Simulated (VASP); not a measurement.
# YSi2 (P6/mmm) in VASP: further runs, part 4 of 4

VASP 6.6.1. The steps go on from the part before.

### Step 6. Single point, PBEsol (21.57 Å³/atom)

INCAR reads:

```
  PREC = Accurate
  ENCUT = 520
  EDIFF = 1E-6
  ISMEAR = 1
  SIGMA = 0.35
  LREAL = False
  LASPH = True
  NELM = 80
  ALGO = Normal
  ISIF = 2
  LWAVE = False
  LCHARG = True
  GGA = PS
  LELF = True
  LVHAR = True
  NBANDS = 16
```

KPOINTS reads:

```
Automatic mesh
0
Gamma
  12 12 12
```

POSCAR reads:

```
YSi2
1.0
    4.1418118035      0.0000000000      0.0000000000
   -2.0709059017      3.5869142395      0.0000000000
    0.0000000000      0.0000000000      4.3551151114
Y Si
1 2
Direct
    0.0000000000      0.0000000000      0.0000000000
    0.3333333333      0.6666666667      0.5000000000
    0.6666666667      0.3333333333      0.5000000000
```

Potentials or basis: VASP PAW PBE potentials, release 64 (Y_sv, Si).

Started as:

```bash
cat potpaw_PBE.64/Y_sv/POTCAR potpaw_PBE.64/Si/POTCAR > POTCAR
mpirun -np 1 vasp_std > vasp.out
```

OUTCAR:

```text
PREC = Accurate
   ENCUT = 520
   EDIFF = 1E-6
   ISMEAR = 1
   LREAL = False
   LASPH = True
   NELM = 80
   ISIF = 2
   GGA = PS

 ion  position               nearest neighbor table
   1  0.000  0.000  0.000-   2 3.23   3 3.23   2 3.23   3 3.23   2 3.23   2 3.23   3 3.23   3 3.23
                             3 3.23   3 3.23   2 3.23   2 3.23
   2  0.333  0.667  0.500-   3 2.39   3 2.39   3 2.39   1 3.23   1 3.23   1 3.23   1 3.23   1 3.23
                             1 3.23
   3  0.667  0.333  0.500-   2 2.39   2 2.39   2 2.39   1 3.23   1 3.23   1 3.23   1 3.23   1 3.23
                             1 3.23

  LATTYP: Found a hexagonal cell.
 ALAT       =     4.1418118035
 C/A-ratio  =     1.0515000000

  Lattice vectors:

 A1 = (   4.1418118035,   0.0000000000,   0.0000000000)
 A2 = (  -2.0709059017,   3.5869142395,   0.0000000000)
 A3 = (   0.0000000000,   0.0000000000,   4.3551151114)

Analysis of symmetry for initial positions (statically):
=====================================================================
 Subroutine PRICEL returns:
 Original cell was already a primitive cell.

 Routine SETGRP: Setting up the symmetry group for a
 hexagonal supercell.

 Subroutine GETGRP returns: Found 24 space group operations
 (whereof 24 operations were pure point group operations)
 out of a pool of 24 trial point group operations.

The static configuration has the point symmetry D_6h.

Analysis of symmetry for dynamics (positions and initial velocities):
=====================================================================
 Subroutine PRICEL returns:
 Original cell was already a primitive cell.

 Routine SETGRP: Setting up the symmetry group for a
 hexagonal supercell.

 Subroutine GETGRP returns: Found 24 space group operations
 (whereof 24 operations were pure point group operations)
 out of a pool of 24 trial point group operations.

The dynamic configuration has the point symmetry D_6h.

 Subroutine INISYM returns: Found 24 space group operations
 (whereof 24 operations are pure point group operations),
[... 114 lines left out ...]
   EFERMI_NEDOS =   21; number of points for ismear=-14 and -15
   IALGO  =     38    algorithm
   IMIX   =      4    mixing-type and parameters
     AMIX     =   0.40;   BMIX     =  1.00
     AMIX_MAG =   1.60;   BMIX_MAG =  1.00
  volume/ion in A,a.u.               =      21.57       145.54
  Fermi-wavevector in a.u.,A,eV,Ry     =   1.088151  2.056307 16.110276  1.184072
  Thomas-Fermi vector in A             =   2.224326
   LORBIT       =      0    0 simple, 1 ext, 2 COOP (PROOUT), +10 PAW based schemes
   GGA     = PS    functional components
   LHFCALC =     F    Hartree Fock is set to
   AEXX    =    0.0000 exact exchange contribution
   IVDW    =     0    specifies the selected vdW correction
   LEPSILON=     F    determine dielectric tensor
   LRPA    =     F    only Hartree local field effects (RPA)
 non-spin polarized calculation
 Methfessel and Paxton  Order N= 1 SIGMA  =   0.35
  energy-cutoff  :      520.00
  volume of cell :       64.70
 maximum number of plane-waves:      1768
 NGX is ok and might be reduce to    32
   NGX = 15   NGY = 15   NGZ = 17

 number of electron      18.9999998 magnetization

 Free energy of the ion-electron system (eV)
  ---------------------------------------------------
  ext. energy  EPLUGINS =         0.00000000
  ---------------------------------------------------
  free energy    TOTEN  =       -19.80218642 eV

  energy without entropy =      -19.79797282  energy(sigma->0) =      -19.80078189

 E-fermi :   6.0076     XC(G=0): -10.1399

 val. band max:        6.0059539426   @ k =   0.0833   0.0000   0.2500
 cond. band min:       6.0120599500   @ k =   0.0833   0.0833   0.4167
 fundamental gap:      0.0061060074
 Fermi energy:         6.0075932122

 k-point     1 :       0.0000    0.0000    0.0000
  band No.  band energies     occupation
      1     -37.1312      2.00000
      2     -17.1182      2.00000
      3     -17.0815      2.00000
      4     -17.0815      2.00000
      5      -5.6273      2.00000
      6       3.0526      2.00000
[... 433 lines left out ...]
      3     -17.1080      2.00000
      4     -17.1019      2.00000
      5      -4.4044      2.00000
      6      -0.8591      2.00000
[... 8 lines left out ...]
     15       9.9414     -0.00000
     16      10.6987     -0.00000

 [... further k-points ...]
[... 5 lines left out ...]
  --------------------------------------------------------------------------------------
  -------------------------------------------------------------------------------------
  Total       -2.9589197     -2.9589197     -5.3202704     -0.0000000      0.0000000     -0.0000000
  in kB      -73.2711106    -73.2711106   -131.7447419     -0.0000000      0.0000000     -0.0000000
  external PRESSURE =     -92.7623211 kB  Pullay stress =       0.0000000 kB

 VOLUME and BASIS-vectors are now :
 -----------------------------------------------------------------------------
  energy-cutoff  :      520.00
  volume of cell :       64.70
      direct lattice vectors                 reciprocal lattice vectors
     4.141811804  0.000000000  0.000000000     0.241440231  0.139395583  0.000000000
    -2.070905902  3.586914239  0.000000000     0.000000000  0.278791165  0.000000000
     0.000000000  0.000000000  4.355115111     0.000000000  0.000000000  0.229615056

 POSITION                                       TOTAL-FORCE (eV/Angst)
 -----------------------------------------------------------------------------------
      0.00000      0.00000      0.00000        -0.000000      0.000000      0.000000
     -0.00000      2.39128      2.17756         0.000000     -0.000000      0.000000
      2.07091      1.19564      2.17756        -0.000000      0.000000      0.000000
 -----------------------------------------------------------------------------------
    total drift:                                0.000000     -0.000000      0.000000

  FREE ENERGIE OF THE ION-ELECTRON SYSTEM (eV)
  ---------------------------------------------------
  free  energy   TOTEN  =       -19.8021864154 eV

  energy  without entropy=      -19.7979728248  energy(sigma->0) =      -19.80078189
```

OSZICAR:

```text
N       E                     dE             d eps       ncg     rms          rms(c)
DAV:   1     0.440504692631E+02    0.44050E+02   -0.86150E+03  4256   0.105E+03
DAV:   2    -0.184717419130E+02   -0.62522E+02   -0.60924E+02  5584   0.197E+02
DAV:   3    -0.208944201628E+02   -0.24227E+01   -0.24071E+01  6792   0.283E+01
DAV:   4    -0.209394205956E+02   -0.45000E-01   -0.44984E-01  5448   0.390E+00
DAV:   5    -0.209404288249E+02   -0.10082E-02   -0.10082E-02  6688   0.486E-01    0.194E+01
DAV:   6    -0.199094103480E+02    0.10310E+01   -0.24187E+00  5424   0.638E+00    0.149E+01
DAV:   7    -0.198221682839E+02    0.87242E-01   -0.90245E-01  6176   0.414E+00    0.584E+00
DAV:   8    -0.198107171929E+02    0.11451E-01   -0.31840E-01  5088   0.240E+00    0.470E-01
DAV:   9    -0.198033448360E+02    0.73724E-02   -0.76904E-02  5040   0.110E+00    0.314E-01
DAV:  10    -0.198021741350E+02    0.11707E-02   -0.78637E-03  5088   0.431E-01    0.192E-01
DAV:  11    -0.198021910458E+02   -0.16911E-04   -0.33903E-04  5280   0.129E-01    0.967E-02
DAV:  12    -0.198021849685E+02    0.60773E-05   -0.40916E-05  5448   0.480E-02    0.387E-02
DAV:  13    -0.198021872375E+02   -0.22691E-05   -0.50994E-06  5416   0.136E-02    0.113E-02
DAV:  14    -0.198021864154E+02    0.82212E-06   -0.49856E-06  5192   0.102E-02
   1 F= -.19802186E+02 E0= -.19800782E+02  d E =-.421359E-02
```

It took 46 s on 1 thread of Intel Xeon 6975P-C (Granite Rapids), shared host; peak memory 0.28 GiB.

What came out:

```yaml
Free_energy: -19.8022 eV
Pressure: -9.3 GPa
Band_gap_on_the_k_mesh: zero (an odd number of electrons rules out a gap without spin polarisation)
```

Stress tensor (GPa, compression positive):
```
 -7.33   0.00   0.00
  0.00  -7.33   0.00
  0.00   0.00 -13.17
```

Caveat: the cell stands under tension; so wide a smearing shifts energies and pressures; the PAW data sets were made with another functional, which shifts forces and pressure a little.

### Step 7. The runs side by side

```csv
cell,gap on the mesh (eV),pressure (GPa)
"a = 4.444, b = 4.444, c = 3.784 Å, angles 90.0, 90.0, 120.0°, 3 atoms",none,-10.2
"a = 4.184, b = 4.184, c = 4.269 Å, angles 90.0, 90.0, 120.0°, 3 atoms",none,-9.5
"a = 4.399, b = 4.399, c = 3.860 Å, angles 90.0, 90.0, 120.0°, 3 atoms",none,-10.2
"a = 4.226, b = 4.226, c = 4.184 Å, angles 90.0, 90.0, 120.0°, 3 atoms",none,-9.7
"a = 4.142, b = 4.142, c = 4.355 Å, angles 90.0, 90.0, 120.0°, 3 atoms",none,-9.3
```

Alike in all rows: task single point; level PBEsol; potentials or basis VASP PAW PBE potentials, release 64 (Y_sv, Si); no spin polarisation; k mesh 12 × 12 × 12; cutoff (eV) 520; smearing methfessel-paxton 0.35 eV.

Caveats: the cell stands under tension; so wide a smearing shifts energies and pressures; the PAW data sets were made with another functional, which shifts forces and pressure a little.

Total energies depend on the potentials used, so only differences within one code and one set of settings carry meaning.
